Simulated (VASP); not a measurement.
# BiBrO (P4/nmm) in VASP: further runs

Runs on BiBrO. Level: PBEsol. Tasks: single point.

Everything below comes from runs of VASP 6.6.1. Logs are shortened: lines on timing, memory, paths and dates and some standing lists are left out, and cuts for length are marked.

## Step 1: The cell of the first run

It takes space group P4/nmm (No. 129, tetragonal). The conventional cell has a = 3.916 Å, b = 3.916 Å, c = 8.077 Å, α = 90.00°, β = 90.00°, γ = 90.00°. Bi (site symmetry 4mm) has 4 O at 2.32 Å and 4 Br at 3.18 Å within 3.2 Å. Br (site symmetry 4mm) has 6 Bi at 3.18 to 4.05 Å and 4 O at 3.42 Å and 8 Br at 3.71 to 3.92 Å within 4.2 Å. Within 3.1 Å of O (site symmetry -4m2) lie 4 Bi at 2.32 Å and 4 O at 2.77 Å.

## Step 2: Single point, PBEsol

INCAR

```
ALGO     = Normal         # electronic algorithm
EDIFF    = 1E-6           # SCF threshold, eV
ENCUT    = 520            # plane-wave cutoff, eV
GGA      = PS             # functional
ISIF     = 2              # what is computed and relaxed
ISMEAR   = 0              # smearing method
LASPH    = True           # aspherical terms in the spheres
LCHARG   = False          # write CHGCAR
LREAL    = False          # projectors in reciprocal space
LWAVE    = False          # write WAVECAR
NBANDS   = 37             # bands
NELM     = 100            # most SCF steps
PREC     = Accurate       # precision mode
SIGMA    = 0.01           # smearing width, eV
```

KPOINTS

```
k-points
0
Gamma
  5 5 3
```

POSCAR

```
BiBrO
1.0
    3.9160000000      0.0000000000      0.0000000000
    0.0000000000      3.9160000000      0.0000000000
    0.0000000000      0.0000000000      8.0770000000
Bi Br O
2 2 2
Direct
    0.0000000000      0.5000000000      0.1540000000
    0.5000000000      0.0000000000      0.8460000000
    0.0000000000      0.5000000000      0.6530000000
    0.5000000000      0.0000000000      0.3470000000
    0.0000000000      0.0000000000      0.0000000000
    0.5000000000      0.5000000000      0.0000000000
```

Potentials or basis: VASP PAW PBE potentials, release 64 (Bi_d, Br, O).

Command:

```sh
> cat potpaw_PBE.64/Bi_d/POTCAR potpaw_PBE.64/Br/POTCAR potpaw_PBE.64/O/POTCAR > POTCAR
> mpirun -np 1 vasp_std > vasp.out
```

OUTCAR:

```text
EDIFF = 1E-6
   ENCUT = 520
   GGA = PS
   ISIF = 2
   ISMEAR = 0
   LASPH = True
   LREAL = False
   NELM = 100
   PREC = Accurate

 ion  position               nearest neighbor table
   1  0.000  0.500  0.154-   5 2.32   6 2.32   5 2.32   6 2.32   4 3.18   4 3.18   4 3.18   4 3.18
                             2 3.72   2 3.72   2 3.72   2 3.72
   2  0.500  0.000  0.846-   5 2.32   6 2.32   6 2.32   5 2.32   3 3.18   3 3.18   3 3.18   3 3.18
                             1 3.72   1 3.72   1 3.72   1 3.72
   3  0.000  0.500  0.653-   2 3.18   2 3.18   2 3.18   2 3.18
   4  0.500  0.000  0.347-   1 3.18   1 3.18   1 3.18   1 3.18
   5  0.000  0.000  0.000-   1 2.32   2 2.32   1 2.32   2 2.32
   6  0.500  0.500  0.000-   1 2.32   2 2.32   2 2.32   1 2.32

  LATTYP: Found a simple tetragonal cell.
 ALAT       =     3.9160000000
 C/A-ratio  =     2.0625638407

  Lattice vectors:

 A1 = (   3.9160000000,   0.0000000000,   0.0000000000)
 A2 = (   0.0000000000,   3.9160000000,   0.0000000000)
 A3 = (   0.0000000000,   0.0000000000,   8.0770000000)

Analysis of symmetry for initial positions (statically):
=====================================================================
 Subroutine PRICEL returns:
 Original cell was already a primitive cell.

 Routine SETGRP: Setting up the symmetry group for a
 simple tetragonal supercell.

 Subroutine GETGRP returns: Found 16 space group operations
 (whereof  8 operations were pure point group operations)
 out of a pool of 16 trial point group operations.

The static configuration has the point symmetry D_2d.
 The point group associated with its full space group is D_4h.

Analysis of symmetry for dynamics (positions and initial velocities):
=====================================================================
 Subroutine PRICEL returns:
 Original cell was already a primitive cell.

 Routine SETGRP: Setting up the symmetry group for a
 simple tetragonal supercell.

 Subroutine GETGRP returns: Found 16 space group operations
 (whereof  8 operations were pure point group operations)
 out of a pool of 16 trial point group operations.

The dynamic configuration has the point symmetry D_2d.
 The point group associated with its full space group is D_4h.

 Subroutine INISYM returns: Found 16 space group operations
 (whereof  8 operations are pure point group operations),
 and found     1 'primitive' translations

[... 91 lines left out ...]
   EDIFFG = 0.1E-04   stopping-criterion for IOM
   NSW    =      0    number of steps for IOM
   IBRION =     -1    ionic relax: 0-MD 1-quasi-New 2-CG
   NFREE  =      0    steps in history (QN), initial steepest desc. (CG)
   ISIF   =      2    stress and relaxation
   ISYM   =      2    0-nonsym 1-usesym 2-fastsym
   POTIM  = 0.5000    time-step for ionic-motion
   TEBEG  =    0.0;   TEEND  =   0.0 temperature during run
   PSTRESS=    0.0 pullay stress
   NELECT =      56.0000    total number of electrons
   NUPDOWN=      -1.0000    fix difference up-down
   EMIN   =  10.00;   EMAX   =-10.00  energy-range for DOS
   EFERMI =   0.00;   METHOD = LEGACY
   ISMEAR =     0;   SIGMA  =   0.01  broadening in eV -4-tet -1-fermi 0-gaus
   EFERMI_NEDOS =   21; number of points for ismear=-14 and -15
   IALGO  =     38    algorithm
   IMIX   =      4    mixing-type and parameters
     AMIX     =   0.40;   BMIX     =  1.00
     AMIX_MAG =   1.60;   BMIX_MAG =  1.00
  volume/ion in A,a.u.               =      20.64       139.31
  Fermi-wavevector in a.u.,A,eV,Ry     =   1.256490  2.374422 21.480429  1.578767
  Thomas-Fermi vector in A             =   2.390195
   LORBIT       =      0    0 simple, 1 ext, 2 COOP (PROOUT), +10 PAW based schemes
   GGA     = PS    functional components
   LHFCALC =     F    Hartree Fock is set to
   AEXX    =    0.0000 exact exchange contribution
   IVDW    =     0    specifies the selected vdW correction
   LEPSILON=     F    determine dielectric tensor
   LRPA    =     F    only Hartree local field effects (RPA)
 non-spin polarized calculation
 Gauss-broadening in eV      SIGMA  =   0.01
  energy-cutoff  :      520.00
  volume of cell :      123.86
 maximum number of plane-waves:      3344
 NGX is ok and might be reduce to    30
   NGX = 15   NGY = 15   NGZ = 31

 number of electron      55.9999980 magnetization

 Free energy of the ion-electron system (eV)
  ---------------------------------------------------
  ext. energy  EPLUGINS =         0.00000000
  ---------------------------------------------------
  free energy    TOTEN  =       -29.78581871 eV

  energy without entropy =      -29.78581871  energy(sigma->0) =      -29.78581871

 E-fermi :   4.1892     XC(G=0): -10.2541

 val. band max:        4.1407908310   @ k =   0.4000   0.0000   0.3333
 cond. band min:       6.2445200355   @ k =   0.0000   0.0000   0.3333
 fundamental gap:      2.1037292046
 Fermi energy:         4.1892117057

 k-point     1 :       0.0000    0.0000    0.0000
  band No.  band energies     occupation
      1     -18.0155      2.00000
      2     -17.8200      2.00000
      3     -17.8200      2.00000
      4     -17.8117      2.00000
      5     -17.8016      2.00000
      6     -17.7776      2.00000
[... 469 lines left out ...]
     36      13.7547      0.00000
     37      14.6220      0.00000

------------------------ aborting loop because EDIFF is reached ----------------------------------------

  FORCE on cell =-STRESS in cart. coord.  units (eV):
  Direction    XX          YY          ZZ          XY          YZ          ZX
  --------------------------------------------------------------------------------------
  -------------------------------------------------------------------------------------
  Total       -0.0011225     -0.0011225      0.2181926      0.0000000      0.0000000      0.0000000
  in kB       -0.0145194     -0.0145194      2.8223773      0.0000000      0.0000000      0.0000000
  external PRESSURE =       0.9311128 kB  Pullay stress =       0.0000000 kB

 VOLUME and BASIS-vectors are now :
 -----------------------------------------------------------------------------
  energy-cutoff  :      520.00
  volume of cell :      123.86
      direct lattice vectors                 reciprocal lattice vectors
     3.916000000  0.000000000  0.000000000     0.255362615  0.000000000  0.000000000
     0.000000000  3.916000000  0.000000000     0.000000000  0.255362615  0.000000000
     0.000000000  0.000000000  8.077000000     0.000000000  0.000000000  0.123808345

 POSITION                                       TOTAL-FORCE (eV/Angst)
 -----------------------------------------------------------------------------------
      0.00000      1.95800      1.24386         0.000000      0.000000      0.210758
      1.95800      0.00000      6.83314        -0.000000      0.000000     -0.210758
      0.00000      1.95800      5.27428        -0.000000      0.000000      0.134212
      1.95800      0.00000      2.80272        -0.000000      0.000000     -0.134212
      0.00000      0.00000      0.00000        -0.000000      0.000000      0.000000
      1.95800      1.95800      0.00000         0.000000     -0.000000      0.000000
 -----------------------------------------------------------------------------------
    total drift:                                0.000000      0.000000      0.000000

  FREE ENERGIE OF THE ION-ELECTRON SYSTEM (eV)
  ---------------------------------------------------
  free  energy   TOTEN  =       -29.7858187138 eV

  energy  without entropy=      -29.7858187138  energy(sigma->0) =      -29.78581871
```

OSZICAR:

```text
N       E                     dE             d eps       ncg     rms          rms(c)
DAV:   1     0.633492091303E+03    0.63349E+03   -0.27252E+04   888   0.168E+03
DAV:   2     0.597818828996E+02   -0.57371E+03   -0.55176E+03   928   0.456E+02
DAV:   3    -0.290510289995E+02   -0.88833E+02   -0.85641E+02  1069   0.182E+02
DAV:   4    -0.334772696235E+02   -0.44262E+01   -0.43850E+01  1019   0.421E+01
DAV:   5    -0.336214984970E+02   -0.14423E+00   -0.14418E+00  1198   0.808E+00    0.117E+01
DAV:   6    -0.299552328931E+02    0.36663E+01   -0.12989E+01  1296   0.388E+01    0.506E+00
DAV:   7    -0.298064972682E+02    0.14874E+00   -0.29377E+00   980   0.923E+00    0.306E+00
DAV:   8    -0.297971741876E+02    0.93231E-02   -0.57961E-01  1053   0.377E+00    0.114E+00
DAV:   9    -0.297857082647E+02    0.11466E-01   -0.47151E-02  1306   0.178E+00    0.424E-01
DAV:  10    -0.297857396570E+02   -0.31392E-04   -0.13983E-02  1086   0.890E-01    0.930E-02
DAV:  11    -0.297858017157E+02   -0.62059E-04   -0.90153E-04  1100   0.188E-01    0.389E-02
DAV:  12    -0.297858228151E+02   -0.21099E-04   -0.14977E-04  1096   0.659E-02    0.192E-02
DAV:  13    -0.297858198731E+02    0.29420E-05   -0.45263E-05  1181   0.480E-02    0.912E-03
DAV:  14    -0.297858188047E+02    0.10684E-05   -0.65491E-06  1026   0.161E-02    0.279E-03
DAV:  15    -0.297858187138E+02    0.90912E-07   -0.63983E-07   559   0.455E-03
   1 F= -.29785819E+02 E0= -.29785819E+02  d E =-.395428E-13
```

Run time: 56 s. Hardware: 1 thread of Intel Xeon Platinum 8259CL at 2.50GHz (Skylake/Cascade Lake), shared host; peak memory 0.24 GiB.

Results:

| Item | Value |
| --- | --- |
| Free energy | -29.7858 eV |
| Pressure | 0.1 GPa |
| Largest force | 0.211 eV/Å |
| Band gap on the k mesh | 2.10 eV (least direct gap 2.42 eV) |

Forces on the atoms (eV/Å):
```
Bi   0.000  0.000  0.211
Bi   0.000  0.000 -0.211
Br   0.000  0.000  0.134
Br   0.000  0.000 -0.134
O    0.000  0.000  0.000
O    0.000  0.000  0.000
```

Levels at points of the mesh, in eV from the valence-band top:
```tsv
k point	band 26	band 27	band 28	band 29	band 30	band 31
(0.00, 0.00, 0.00)	-0.80	-0.80	-0.72	2.28	3.22	4.90
```

Caveat: the PAW data sets were made with another functional, which shifts forces and pressure a little; spin-orbit coupling is left out, which moves the levels of the heavy elements. A k mesh can miss the band edges.

## Step 3: Single point, PBEsol, non-collinear spin, zero start, spin-orbit coupling

INCAR

```
ALGO = Normal ; EDIFF = 1E-6
ENCUT = 520 ; GGA = PS
GGA_COMPAT = F ; ISIF = 2
ISMEAR = 0 ; LASPH = T
LCHARG = F ; LORBIT = 11
LORBMOM = T ; LREAL = F
LSORBIT = T ; LWAVE = F
MAGMOM = 0 0 0 0 0 0 0 0 0 0 0 0 0 0 0 0 0 0 ; NBANDS = 72
NELM = 150 ; PREC = Accurate
SIGMA = 0.01
```

KPOINTS is that of step 2.

POSCAR is that of step 2.

Potentials or basis: VASP PAW PBE potentials, release 64 (Bi_d, Br, O).

Command:

```sh
> cat potpaw_PBE.64/Bi_d/POTCAR potpaw_PBE.64/Br/POTCAR potpaw_PBE.64/O/POTCAR > POTCAR
> mpirun -np 1 vasp_ncl > vasp.out
```

Wall time 4.5 min (1 thread of Intel Xeon Platinum 8259CL at 2.50GHz (Skylake/Cascade Lake), shared host); peak memory 0.5 GiB.

The run converged. Its results:

```yaml
Free_energy: -30.8139 eV
Pressure: 0.4 GPa
Largest_force: 0.297 eV/Å
Net_moment: 0.00 μB per cell
Valence_electrons_inside_the_program's_atomic_spheres: Bi 12.53; Br 4.83; O 4.96
```

Forces on the atoms (eV/Å):
```
Bi   0.000  0.000  0.297
Bi   0.000  0.000 -0.297
Br   0.000  0.000  0.130
Br   0.000  0.000 -0.130
O    0.000  0.000  0.000
O    0.000  0.000  0.000
```

Stress tensor (GPa, compression positive):
```
0.28 0.00 0.00
0.00 0.28 0.00
0.00 0.00 0.61
```

Moments on the atoms (μB; x, y, z):
```
Bi  0.00 0.00 0.00
Bi  0.00 0.00 0.00
Br  0.00 0.00 0.00
Br  0.00 0.00 0.00
O   0.00 0.00 0.00
O   0.00 0.00 0.00
```

Caveat: the PAW data sets were made with another functional, which shifts forces and pressure a little.
